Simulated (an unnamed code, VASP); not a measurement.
# In2Pt (Damiaoite): VASP beside the unnamed code, part 2 of 2

One calculation is typed for both programs; each brings its own data sets. How far apart do they land? The cell is taken from a series of runs on this material, whose earlier steps may have relaxed, scaled, displaced or heated it; both programs get it as it stands.

VASP 6.6.1 and the unnamed code.

So far: The structure; the unnamed code: relaxation of cell and atoms, LDA; VASP: relaxation of cell and atoms, LDA.

## 3. VASP: relaxation of cell and atoms, LDA (continued)

Level of this step: LDA; plane waves and PAW (In_d, Pt) (VASP).

Numbers of over 12 decimals in the logs are rounded to 6 here.

Parts of OUTCAR (step 3):

```text
ion  position               nearest neighbor table
   1  0.750  0.750  0.750-   3 2.73   3 2.73   3 2.73   3 2.73   2 3.16   2 3.16   2 3.16   2 3.16
                             2 3.16   2 3.16
   2  0.250  0.250  0.250-   3 2.73   3 2.73   3 2.73   3 2.73   1 3.16   1 3.16   1 3.16   1 3.16
                             1 3.16   1 3.16
   3  0.000  0.000  0.000-   1 2.73   2 2.73   1 2.73   1 2.73   1 2.73   2 2.73   2 2.73   2 2.73

  LATTYP: Found a face centered cubic cell.
 ALAT       =     6.3125680000

 Subroutine GETGRP returns: Found 48 space group operations
 (whereof 48 operations were pure point group operations)

The static configuration has the point symmetry O_h .

 Found     72 irreducible k-points:

   k-points           NKPTS =     72   k-points in BZ     NKDIM =     72   number of bands    NBANDS=     24

   dimension x,y,z NGX =    36 NGY =   36 NGZ =   36
   dimension x,y,z NGXF=    72 NGYF=   72 NGZF=   72

   ENCUT  =  500.0 eV  36.75 Ry    6.06 a.u.   8.14  8.14  8.14*2*pi/ulx,y,z

   NELECT =      36.0000    total number of electrons

 k-points in reciprocal lattice and weights: Automatic mesh
   0.00000000  0.00000000  0.00000000       0.001
   0.08333333  0.00000000  0.00000000       0.005
   0.16666667  0.00000000  0.00000000       0.005
   0.25000000  0.00000000  0.00000000       0.005
   0.33333333  0.00000000  0.00000000       0.005
   0.41666667  0.00000000  0.00000000       0.005
   0.50000000  0.00000000  0.00000000       0.002
   0.08333333  0.08333333  0.00000000       0.003
   0.16666667  0.08333333  0.00000000       0.014
[...]
-0.33333333  0.50000000  0.16666667       0.007
  -0.25000000  0.50000000  0.25000000       0.003

 average (electrostatic) potential at core
       1 -91.9109       2 -91.9109       3 -65.4539

 E-fermi :   8.6615

 k-point     1 :       0.0000    0.0000    0.0000
  band No.  band energies     occupation
    ...
     12       4.2574      2.00000
     13       4.2574      2.00000
     14       4.2574      2.00000
     15       5.7073      2.00000
     16       5.7073      2.00000
     17       9.6395     -0.00000
     18      13.1311      0.00000
     19      13.1311      0.00000
     20      13.1311      0.00000
     21      13.4727      0.00000
    ...

 k-point     2 :       0.0833    0.0000    0.0000
  band No.  band energies     occupation
    ...
     12       4.1412      2.00000
     13       4.2947      2.00000
     14       4.2947      2.00000
     15       5.6883      2.00000
     16       5.6883      2.00000
     17       9.6706     -0.00000
     18      11.7381      0.00000
     19      12.5562      0.00000
     20      12.5562      0.00000
     21      13.8939      0.00000
    ...

 k-point     3 :       0.1667    0.0000    0.0000
  band No.  band energies     occupation
    ...
     12       3.8402      2.00000
     13       4.3951      2.00000
     14       4.3951      2.00000
     15       5.6435      2.00000
     16       5.6435      2.00000
     17       9.1704     -0.00002
     18      10.8948     -0.00000
     19      11.8488      0.00000
     20      11.8488      0.00000
     21      13.7129      0.00000
    ...

  Total       -0.0019266     -0.0019266     -0.0019266      0.0000000      0.0000000     -0.0000000
  in kB       -0.0489486     -0.0489486     -0.0489486      0.0000000      0.0000000     -0.0000000
  external PRESSURE =      -0.0489486 kB  Pullay stress =       0.0000000 kB

  energy-cutoff  :      500.00
  volume of cell :       63.06
      direct lattice vectors                 reciprocal lattice vectors
    -3.159189146 -0.000000000  3.159189146    -0.158268460 -0.158268460  0.158268460
     0.000000000  3.159189146  3.159189146     0.158268460  0.158268460  0.158268460
    -3.159189146  3.159189146 -0.000000000    -0.158268460  0.158268460 -0.158268460

 POSITION                                       TOTAL-FORCE (eV/Angst)
 -----------------------------------------------------------------------------------
     -4.73878      4.73878      4.73878        -0.000000      0.000000      0.000000
     -1.57959      1.57959      1.57959         0.000000     -0.000000     -0.000000
     -0.00000      0.00000      0.00000        -0.000000     -0.000000      0.000000
 -----------------------------------------------------------------------------------
    total drift:                               -0.000000      0.000000      0.000000

  FREE ENERGIE OF THE ION-ELECTRON SYSTEM (eV)
  ---------------------------------------------------
  free  energy   TOTEN  =       -15.4498680486 eV

  energy  without entropy=      -15.4504211898  energy(sigma->0) =      -15.45005243

 reached required accuracy - stopping structural energy minimisation

 total charge
# of ion       s       p       d       tot
------------------------------------------
    1        0.865   0.737   9.898  11.500
    2        0.865   0.737   9.898  11.500
    3        0.738   0.542   8.214   9.494
--------------------------------------------------
tot          2.468   2.016  28.011  32.494

[... 3 further parts left out ...]
```

CONTCAR:

```
In2Pt
   1.00000000000000
    -3.1591891457083454   -0.0000000000000000    3.1591891457083454
     0.0000000000000000    3.1591891457083454    3.1591891457083454
    -3.1591891457083454    3.1591891457083454   -0.0000000000000000
  In              Pt
     2     1
Direct
     0.7500000000000000    0.7500000000000000    0.7500000000000000
     0.2500000000000000    0.2500000000000000    0.2500000000000000
     0.0000000000000000    0.0000000000000000    0.0000000000000000
```

The run keeps the 48 symmetry operations of its start, so it cannot find a distortion of lower symmetry.

## 4. Side by side

Known differences besides the potentials themselves: the data sets hold 44 valence electrons in the unnamed code (on its default PAW (the set named soft_2) files) and 36 in VASP; the cutoff is 420 eV in the unnamed code and 500 eV in VASP; VASP's log shows a relativistic correction to its local exchange, the unnamed code's none; the unnamed code adds a Pulay correction to the stress that steers its cell, VASP none. Total energies have different zeros and are not compared.

Both answers:

| quantity | unnamed code | VASP | difference |
| --- | --- | --- | --- |
| volume (Å³) | 62.89 | 63.06 | -0.26 % |
| edge a after relaxation, in the typed setting (Å) | 4.464 | 4.468 | -0.09 % |

## 5. Results

```
difference in volume (relaxation of cell and atoms, LDA) : -0.26 %
```

The difference in volume is -0.26 % (relaxation of cell and atoms, LDA), within the 1.2 % picked in this series as the mark of a large difference, as far as the stopping tolerances let one tell. The data sets hold unlike numbers of valence electrons (44 in the unnamed code and 36 in VASP), so part of the differences may come from the potentials. 1 further pair of this series is not shown here. How closely two codes agree says nothing of how well the functional describes the real material.

Run times and hardware (cell relaxation, LDA, In2Pt, 3 atoms, k-mesh 12×12×12), on shared hosts:

| program | cutoff | hardware | wall time |
| --- | --- | --- | --- |
| VASP | 500 eV | 1 MPI rank of Intel Xeon 6975P-C (Granite Rapids) | not given |
| unnamed code | 420 eV | 2 threads of Intel Xeon Platinum 8488C (Sapphire Rapids) | 9.1 s |

[Lines on the potential files, build, host, timing and source positions are cut from VASP's logs without a mark.]

[Logs are printed without paths, hosts, clocks, repeated set-up lines and the standing remarks that a program may print on its own settings, such as how far it seeks lower states.]

[Hosts, paths, dates, database ids (printed as entryN), source tags and the programs' standing remarks are cut or masked in the printed files.]

[VASP runs that did not converge can be left out without a line of their own.]
